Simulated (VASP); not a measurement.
# A VASP study of Sr2CuO3 (r2SCAN + rVV10): structure first, properties next

How well does r2SCAN + rVV10 reproduce what experiment finds for Sr2CuO3? The cell is relaxed first, and properties follow on it. The steps: relaxing cell and atoms (r2SCAN + rVV10), single point with fields (r2SCAN + rVV10), band structure (r2SCAN + rVV10), density of states (r2SCAN + rVV10) and optical spectrum (r2SCAN + rVV10). The start is a cell from a database of measured crystal structures.

Program: VASP 6.6.1. Level of theory: r2SCAN with rVV10, no spin polarisation; plane waves and PAW (Sr_sv, Cu, O). Results are calculated unless marked as measured.

**What experiment says.**

For Sr2CuO3, orthorhombic, linear Cu-O chains (ground floating-zone crystal), “Finite-size effects in the quasi-one-dimensional quantum magnets Sr2CuO3, Sr2Cu0.99M0.01O3 (M = Ni, Zn), and SrCuO2” (2015, arxiv:1501.02334) gives, by powder X-ray diffraction: lattice constant a (a axis, Immm) 12.709 Å; lattice constant b (b axis (chain direction), Immm) 3.914 Å; lattice constant c (c axis, Immm) 3.499 Å.

### 1. Starting point

Before any relaxation, the start is as follows. Symmetry: Immm, No. 71, orthorhombic system. Conventional cell: a = 3.485 Å, b = 3.912 Å, c = 12.688 Å, α = 90.00°, β = 90.00°, γ = 90.00°. Sr has 7 O at 2.52 to 2.62 Å nearest. Nearest to Cu lie 4 O at 1.95 to 1.96 Å. Nearest to O lie 1 Cu at 1.95 Å and 5 Sr at 2.52 to 2.62 Å. Nearest to O lie 2 Cu at 1.96 Å and 4 Sr at 2.56 Å. Farther neighbours and most contacts between anions are not listed.

### 2. Relaxing cell and atoms (r2SCAN + rVV10)

Properties are meant for the cell that this level of theory prefers, so cell and atoms are relaxed first (ISIF = 3) until forces and stress are small; EDIFFG sets the threshold. r2SCAN adds the kinetic-energy density, costs more than a GGA and is run with LASPH. LUSE_VDW switches on a nonlocal correlation term for dispersion.

INCAR

```
SYSTEM = Sr2CuO3
PREC = Accurate
ENCUT = 520
EDIFF = 1E-06
NELM = 100
ISMEAR = 0
SIGMA = 0.05
LREAL = .FALSE.
ALGO = Normal
METAGGA = R2SCAN
LUSE_VDW = .TRUE.
IVDW_NL = 2
BPARAM = 11.95
CPARAM = 0.0093
LASPH = .TRUE.
NBANDS = 30
LORBIT = 11
LWAVE = .FALSE.
LCHARG = .FALSE.
KPAR = 4
IBRION = 2
NSW = 60
ISIF = 3
EDIFFG = -0.01
```

POSCAR

```
Sr2CuO3
1.0
   -1.7425000000      1.9560000000      6.3440000000
    1.7425000000     -1.9560000000      6.3440000000
    1.7425000000      1.9560000000     -6.3440000000
Sr Cu O
2 1 3
Direct
    0.1476000000      0.6476000000      0.5000000000
    0.8524000000      0.3524000000      0.5000000000
    0.5000000000      0.0000000000      0.5000000000
    0.3460000000      0.8460000000      0.5000000000
    0.6540000000      0.1540000000      0.5000000000
    0.0000000000      0.0000000000      0.0000000000
```

KPOINTS

```
Automatic mesh
0
Gamma
9 9 9
0 0 0
```

Potentials, in the order of the species: Sr_sv, Cu and O (PBE family, release 64).

Run with:

```sh
mpirun -np 4 vasp_std
```

What it wrote:

```text
[banner, memory and clock lines left out]
running    4 mpi-ranks, on    1 nodes
 distrk:  each k-point on    1 cores,    4 groups
 distr:  one band on    1 cores,    1 groups

 POSCAR found type information on POSCAR SrCuO
 POSCAR found :  3 types and       6 ions
|                                                                             |
|               ----> ADVICE to this user running VASP <----                  |
|                                                                             |
|     You have switched on vdW-DFT.                                           |
|     This routine was written and supplied by Jiri Klimes. We recommend      |
|     that you carefully read and cite the following publications:            |
|       J. Klimes, D.R. Bowler, A. Michelides                                 |
|          J. Phys.: Cond Matt. 22 022201 (2010)                              |
|       J. Klimes, D.R. Bowler, A. Michelides                                 |
|          Phys. Rev. B. 83, 195131 (2011)                                    |
|     and references therein.                                                 |
|                                                                             |

|                                                                             |
|               ----> ADVICE to this user running VASP <----                  |
|                                                                             |
|     You enforced a specific xc type in the INCAR file but a different       |
|     [... a line on the potential file left out ...]
|     I HOPE YOU KNOW WHAT YOU ARE DOING!                                     |
|                                                                             |

 LDA part: xc-table for (None), standard interpolation
 POSCAR, INCAR and KPOINTS ok, starting setup
 FFT: planning ... GRIDC
 FFT: planning ... GRID_SOFT
 FFT: planning ... GRID
 WAVECAR not read
 entering main loop
       N       E                     dE             d eps       ncg     rms          rms(c)
Total rVV10 correction in eV:      1.1330434    50.0463718
Total rVV10 correction in eV:      1.1330434    50.0463718
Total rVV10 correction in eV:      1.1330434    50.0463718
Total rVV10 correction in eV:      1.1330434    50.0463718
DAV:   1     0.450728221977E+03    0.45073E+03   -0.23841E+04  7524   0.186E+03
DAV:   2    -0.295529685307E+02   -0.48028E+03   -0.45013E+03  8228   0.467E+02
DAV:   3    -0.928063318213E+02   -0.63253E+02   -0.61592E+02 11750   0.158E+02
DAV:   4    -0.956390133324E+02   -0.28327E+01   -0.27873E+01 11232   0.303E+01
DAV:   5    -0.958044122658E+02   -0.16540E+00   -0.16485E+00 11824   0.599E+00    0.330E+01
Total rVV10 correction in eV:      1.1637088    50.0463722
Total rVV10 correction in eV:      1.1637088    50.0463722
Total rVV10 correction in eV:      1.1637088    50.0463722
Total rVV10 correction in eV:      1.1637088    50.0463722
DAV:   6    -0.799745563524E+02    0.15830E+02   -0.12521E+02 10422   0.176E+02    0.241E+01
Total rVV10 correction in eV:      1.1905736    50.0463725
Total rVV10 correction in eV:      1.1905736    50.0463725
Total rVV10 correction in eV:      1.1905736    50.0463725
Total rVV10 correction in eV:      1.1905736    50.0463725
DAV:   7    -0.715251080252E+02    0.84494E+01   -0.28345E+01 11072   0.941E+01    0.138E+01
Total rVV10 correction in eV:      1.2315345    50.0463724
Total rVV10 correction in eV:      1.2315345    50.0463724
Total rVV10 correction in eV:      1.2315345    50.0463724
Total rVV10 correction in eV:      1.2315345    50.0463724
DAV:   8    -0.721224684518E+02   -0.59736E+00   -0.76114E+00 10878   0.843E+01    0.718E+00
Total rVV10 correction in eV:      1.2449742    50.0463723
Total rVV10 correction in eV:      1.2449742    50.0463723
Total rVV10 correction in eV:      1.2449742    50.0463723
Total rVV10 correction in eV:      1.2449742    50.0463723
DAV:   9    -0.715886233400E+02    0.53385E+00   -0.41409E+00 10482   0.515E+01    0.218E+00
Total rVV10 correction in eV:      1.2468538    50.0463724
Total rVV10 correction in eV:      1.2468538    50.0463724
Total rVV10 correction in eV:      1.2468538    50.0463724
Total rVV10 correction in eV:      1.2468538    50.0463724
DAV:  10    -0.715737439883E+02    0.14879E-01   -0.69661E-01 11860   0.166E+01    0.110E+00
Total rVV10 correction in eV:      1.2468220    50.0463724
Total rVV10 correction in eV:      1.2468220    50.0463724
Total rVV10 correction in eV:      1.2468220    50.0463724
Total rVV10 correction in eV:      1.2468220    50.0463724
DAV:  11    -0.715832619174E+02   -0.95179E-02   -0.79409E-02  8900   0.131E+00    0.128E+00
Total rVV10 correction in eV:      1.2460515    50.0463724
Total rVV10 correction in eV:      1.2460515    50.0463724
Total rVV10 correction in eV:      1.2460515    50.0463724
Total rVV10 correction in eV:      1.2460515    50.0463724
DAV:  12    -0.715820415610E+02    0.12204E-02   -0.70760E-03 10980   0.644E-01    0.124E+00
Total rVV10 correction in eV:      1.2462350    50.0463724
Total rVV10 correction in eV:      1.2462350    50.0463724
Total rVV10 correction in eV:      1.2462350    50.0463724
Total rVV10 correction in eV:      1.2462350    50.0463724
DAV:  13    -0.715858757180E+02   -0.38342E-02   -0.77502E-02 11780   0.503E+00    0.109E+00
Total rVV10 correction in eV:      1.2493438    50.0463724
Total rVV10 correction in eV:      1.2493438    50.0463724
Total rVV10 correction in eV:      1.2493438    50.0463724
Total rVV10 correction in eV:      1.2493438    50.0463724
DAV:  14    -0.715826030463E+02    0.32727E-02   -0.10980E-02 10666   0.165E+00    0.741E-01
Total rVV10 correction in eV:      1.2497132    50.0463724
Total rVV10 correction in eV:      1.2497132    50.0463724
Total rVV10 correction in eV:      1.2497132    50.0463724
Total rVV10 correction in eV:      1.2497132    50.0463724
DAV:  15    -0.715788154928E+02    0.37876E-02   -0.65106E-03 11578   0.121E+00    0.453E-01
Total rVV10 correction in eV:      1.2497767    50.0463724
Total rVV10 correction in eV:      1.2497767    50.0463724
Total rVV10 correction in eV:      1.2497767    50.0463724
Total rVV10 correction in eV:      1.2497767    50.0463724
DAV:  16    -0.715780657457E+02    0.74975E-03   -0.16183E-03 10900   0.398E-01    0.315E-01
Total rVV10 correction in eV:      1.2497740    50.0463724
Total rVV10 correction in eV:      1.2497740    50.0463724
Total rVV10 correction in eV:      1.2497740    50.0463724
Total rVV10 correction in eV:      1.2497740    50.0463724
DAV:  17    -0.715779621132E+02    0.10363E-03   -0.61154E-05 11062   0.589E-02    0.285E-01
Total rVV10 correction in eV:      1.2498783    50.0463724
[...]
Total rVV10 correction in eV:      1.2501759    50.0463724
Total rVV10 correction in eV:      1.2501759    50.0463724
Total rVV10 correction in eV:      1.2501759    50.0463724
Total rVV10 correction in eV:      1.2501759    50.0463724
DAV:  22    -0.715775651355E+02    0.13296E-05   -0.29877E-06  6210   0.295E-02    0.170E-02
Total rVV10 correction in eV:      1.2501855    50.0463724
Total rVV10 correction in eV:      1.2501855    50.0463724
Total rVV10 correction in eV:      1.2501855    50.0463724
Total rVV10 correction in eV:      1.2501855    50.0463724
DAV:  23    -0.715775646612E+02    0.47427E-06   -0.16817E-06  5724   0.933E-03
Total rVV10 correction in eV:      1.2502481    50.0463724
Total rVV10 correction in eV:      1.2502481    50.0463724
Total rVV10 correction in eV:      1.2502481    50.0463724
Total rVV10 correction in eV:      1.2502481    50.0463724
Total rVV10 correction in eV:      1.2501982    50.0463724
Total rVV10 correction in eV:      1.2501982    50.0463724
Total rVV10 correction in eV:      1.2501982    50.0463724
Total rVV10 correction in eV:      1.2501982    50.0463724
   1 F= -.71577565E+02 E0= -.71575704E+02  d E =-.715776E+02
 curvature:   0.00 expect dE= 0.000E+00 dE for cont linesearch  0.000E+00
 trial: gam= 0.00000 g(F)=  0.169E-02 g(S)=  0.324E-02 ort = 0.000E+00 (trialstep = 0.100E+01)
 search vector abs. value=  0.493E-02
 bond charge predicted
       N       E                     dE             d eps       ncg     rms          rms(c)
Total rVV10 correction in eV:      1.2503271    50.0463724
Total rVV10 correction in eV:      1.2503271    50.0463724
Total rVV10 correction in eV:      1.2503271    50.0463724
Total rVV10 correction in eV:      1.2503271    50.0463724
DAV:   1    -0.715878255885E+02   -0.10260E-01   -0.64046E-01  7632   0.682E+00    0.771E-01
Total rVV10 correction in eV:      1.2485144    50.0463724
Total rVV10 correction in eV:      1.2485144    50.0463724
Total rVV10 correction in eV:      1.2485144    50.0463724
Total rVV10 correction in eV:      1.2485144    50.0463724
DAV:   2    -0.715829181707E+02    0.49074E-02   -0.33491E-02  9948   0.428E+00    0.342E-01
Total rVV10 correction in eV:      1.2485149    50.0463724
Total rVV10 correction in eV:      1.2485149    50.0463724
Total rVV10 correction in eV:      1.2485149    50.0463724
Total rVV10 correction in eV:      1.2485149    50.0463724
DAV:   3    -0.715815756998E+02    0.13425E-02   -0.76125E-03 10508   0.313E+00    0.247E-01
Total rVV10 correction in eV:      1.2482558    50.0463724
Total rVV10 correction in eV:      1.2482558    50.0463724
Total rVV10 correction in eV:      1.2482558    50.0463724
Total rVV10 correction in eV:      1.2482558    50.0463724
DAV:   4    -0.715807088011E+02    0.86690E-03   -0.24703E-03 11400   0.158E+00    0.738E-02
Total rVV10 correction in eV:      1.2483182    50.0463724
Total rVV10 correction in eV:      1.2483182    50.0463724
Total rVV10 correction in eV:      1.2483182    50.0463724
Total rVV10 correction in eV:      1.2483182    50.0463724
DAV:   5    -0.715807112704E+02   -0.24693E-05   -0.60422E-04 11356   0.187E-01    0.557E-02
Total rVV10 correction in eV:      1.2482416    50.0463724
Total rVV10 correction in eV:      1.2482416    50.0463724
Total rVV10 correction in eV:      1.2482416    50.0463724
Total rVV10 correction in eV:      1.2482416    50.0463724
DAV:   6    -0.715807152422E+02   -0.39718E-05   -0.72016E-05 12394   0.967E-02    0.266E-02
Total rVV10 correction in eV:      1.2482624    50.0463724
Total rVV10 correction in eV:      1.2482624    50.0463724
Total rVV10 correction in eV:      1.2482624    50.0463724
Total rVV10 correction in eV:      1.2482624    50.0463724
DAV:   7    -0.715807249082E+02   -0.96660E-05   -0.14382E-05 10484   0.309E-02    0.113E-02
Total rVV10 correction in eV:      1.2482790    50.0463724
Total rVV10 correction in eV:      1.2482790    50.0463724
Total rVV10 correction in eV:      1.2482790    50.0463724
Total rVV10 correction in eV:      1.2482790    50.0463724
DAV:   8    -0.715807234431E+02    0.14652E-05   -0.34546E-06  8404   0.219E-02    0.525E-03
Total rVV10 correction in eV:      1.2482894    50.0463724
Total rVV10 correction in eV:      1.2482894    50.0463724
Total rVV10 correction in eV:      1.2482894    50.0463724
Total rVV10 correction in eV:      1.2482894    50.0463724
DAV:   9    -0.715807232449E+02    0.19819E-06   -0.54365E-06  9072   0.164E-02
Total rVV10 correction in eV:      1.2482732    50.0463724
Total rVV10 correction in eV:      1.2482732    50.0463724
Total rVV10 correction in eV:      1.2482732    50.0463724
Total rVV10 correction in eV:      1.2482732    50.0463724
Total rVV10 correction in eV:      1.2482844    50.0463724
Total rVV10 correction in eV:      1.2482844    50.0463724
Total rVV10 correction in eV:      1.2482844    50.0463724
Total rVV10 correction in eV:      1.2482844    50.0463724
   2 F= -.71580723E+02 E0= -.71578876E+02  d E =-.315858E-02
[...]
3 F= -.71580857E+02 E0= -.71579015E+02  d E =-.329263E-02
[...]
4 F= -.71581178E+02 E0= -.71579338E+02  d E =-.320666E-03
 trial-energy change:   -0.000321  1 .order   -0.000328   -0.001014    0.000359
 step:   0.7784(harm=  0.7847)  dis= 0.00168  next Energy=   -71.581226 (dE=-0.369E-03)
 bond charge predicted
       N       E                     dE             d eps       ncg     rms          rms(c)
Total rVV10 correction in eV:      1.2502031    50.0463724
Total rVV10 correction in eV:      1.2502031    50.0463724
Total rVV10 correction in eV:      1.2502031    50.0463724
Total rVV10 correction in eV:      1.2502031    50.0463724
DAV:   1    -0.715817175491E+02   -0.53942E-03   -0.17607E-02  9706   0.163E+00    0.201E-01
Total rVV10 correction in eV:      1.2495208    50.0463724
Total rVV10 correction in eV:      1.2495208    50.0463724
Total rVV10 correction in eV:      1.2495208    50.0463724
Total rVV10 correction in eV:      1.2495208    50.0463724
DAV:   2    -0.715813531109E+02    0.36444E-03   -0.29004E-03  9964   0.142E+00    0.716E-02
Total rVV10 correction in eV:      1.2495362    50.0463724
Total rVV10 correction in eV:      1.2495362    50.0463724
Total rVV10 correction in eV:      1.2495362    50.0463724
Total rVV10 correction in eV:      1.2495362    50.0463724
DAV:   3    -0.715812546771E+02    0.98434E-04   -0.61153E-04 10046   0.955E-01    0.498E-02
Total rVV10 correction in eV:      1.2494857    50.0463724
Total rVV10 correction in eV:      1.2494857    50.0463724
Total rVV10 correction in eV:      1.2494857    50.0463724
Total rVV10 correction in eV:      1.2494857    50.0463724
DAV:   4    -0.715812225572E+02    0.32120E-04   -0.11113E-04 12304   0.296E-01    0.187E-02
Total rVV10 correction in eV:      1.2495070    50.0463724
Total rVV10 correction in eV:      1.2495070    50.0463724
Total rVV10 correction in eV:      1.2495070    50.0463724
Total rVV10 correction in eV:      1.2495070    50.0463724
DAV:   5    -0.715812207366E+02    0.18206E-05   -0.34810E-05 13084   0.555E-02    0.195E-02
Total rVV10 correction in eV:      1.2494767    50.0463724
Total rVV10 correction in eV:      1.2494767    50.0463724
Total rVV10 correction in eV:      1.2494767    50.0463724
Total rVV10 correction in eV:      1.2494767    50.0463724
DAV:   6    -0.715812207813E+02   -0.44775E-07   -0.56086E-06  9860   0.280E-02
Total rVV10 correction in eV:      1.2494849    50.0463724
Total rVV10 correction in eV:      1.2494849    50.0463724
Total rVV10 correction in eV:      1.2494849    50.0463724
Total rVV10 correction in eV:      1.2494849    50.0463724
Total rVV10 correction in eV:      1.2494744    50.0463724
Total rVV10 correction in eV:      1.2494744    50.0463724
Total rVV10 correction in eV:      1.2494744    50.0463724
Total rVV10 correction in eV:      1.2494744    50.0463724
   5 F= -.71581221E+02 E0= -.71579380E+02  d E =-.363489E-03
 curvature:  -0.46 expect dE=-0.140E-04 dE for cont linesearch -0.876E-06
 trial: gam= 0.10695 g(F)=  0.755E-05 g(S)=  0.227E-04 ort =-0.462E-04 (trialstep = 0.101E+01)
 search vector abs. value=  0.332E-04
 reached required accuracy - stopping structural energy minimisation
```

It took 49 min on 4 MPI ranks of Intel Xeon 6975P-C (Granite Rapids), shared host; peak memory 4.9 GiB.

The logs omit lines about the potential files and the build; timing stands in the text.

(Part 1 of 4 ends here.)

[Lines on the potential files, build, host, timing and source positions are cut from VASP's logs without a mark.]

[Logs are printed without paths, hosts, clocks, repeated set-up lines and the standing remarks that a program may print on its own settings, such as how far it seeks lower states.]

[Hosts, paths, dates, database ids (printed as entryN), source tags and the programs' standing remarks are cut or masked in the printed files.]

[A measured line is paired with the nearest computed mode of its activity, which favours agreement.]

[In band tables of VASP the shares of atoms and orbitals are scaled to a sum of 1 inside the atoms' spheres.]
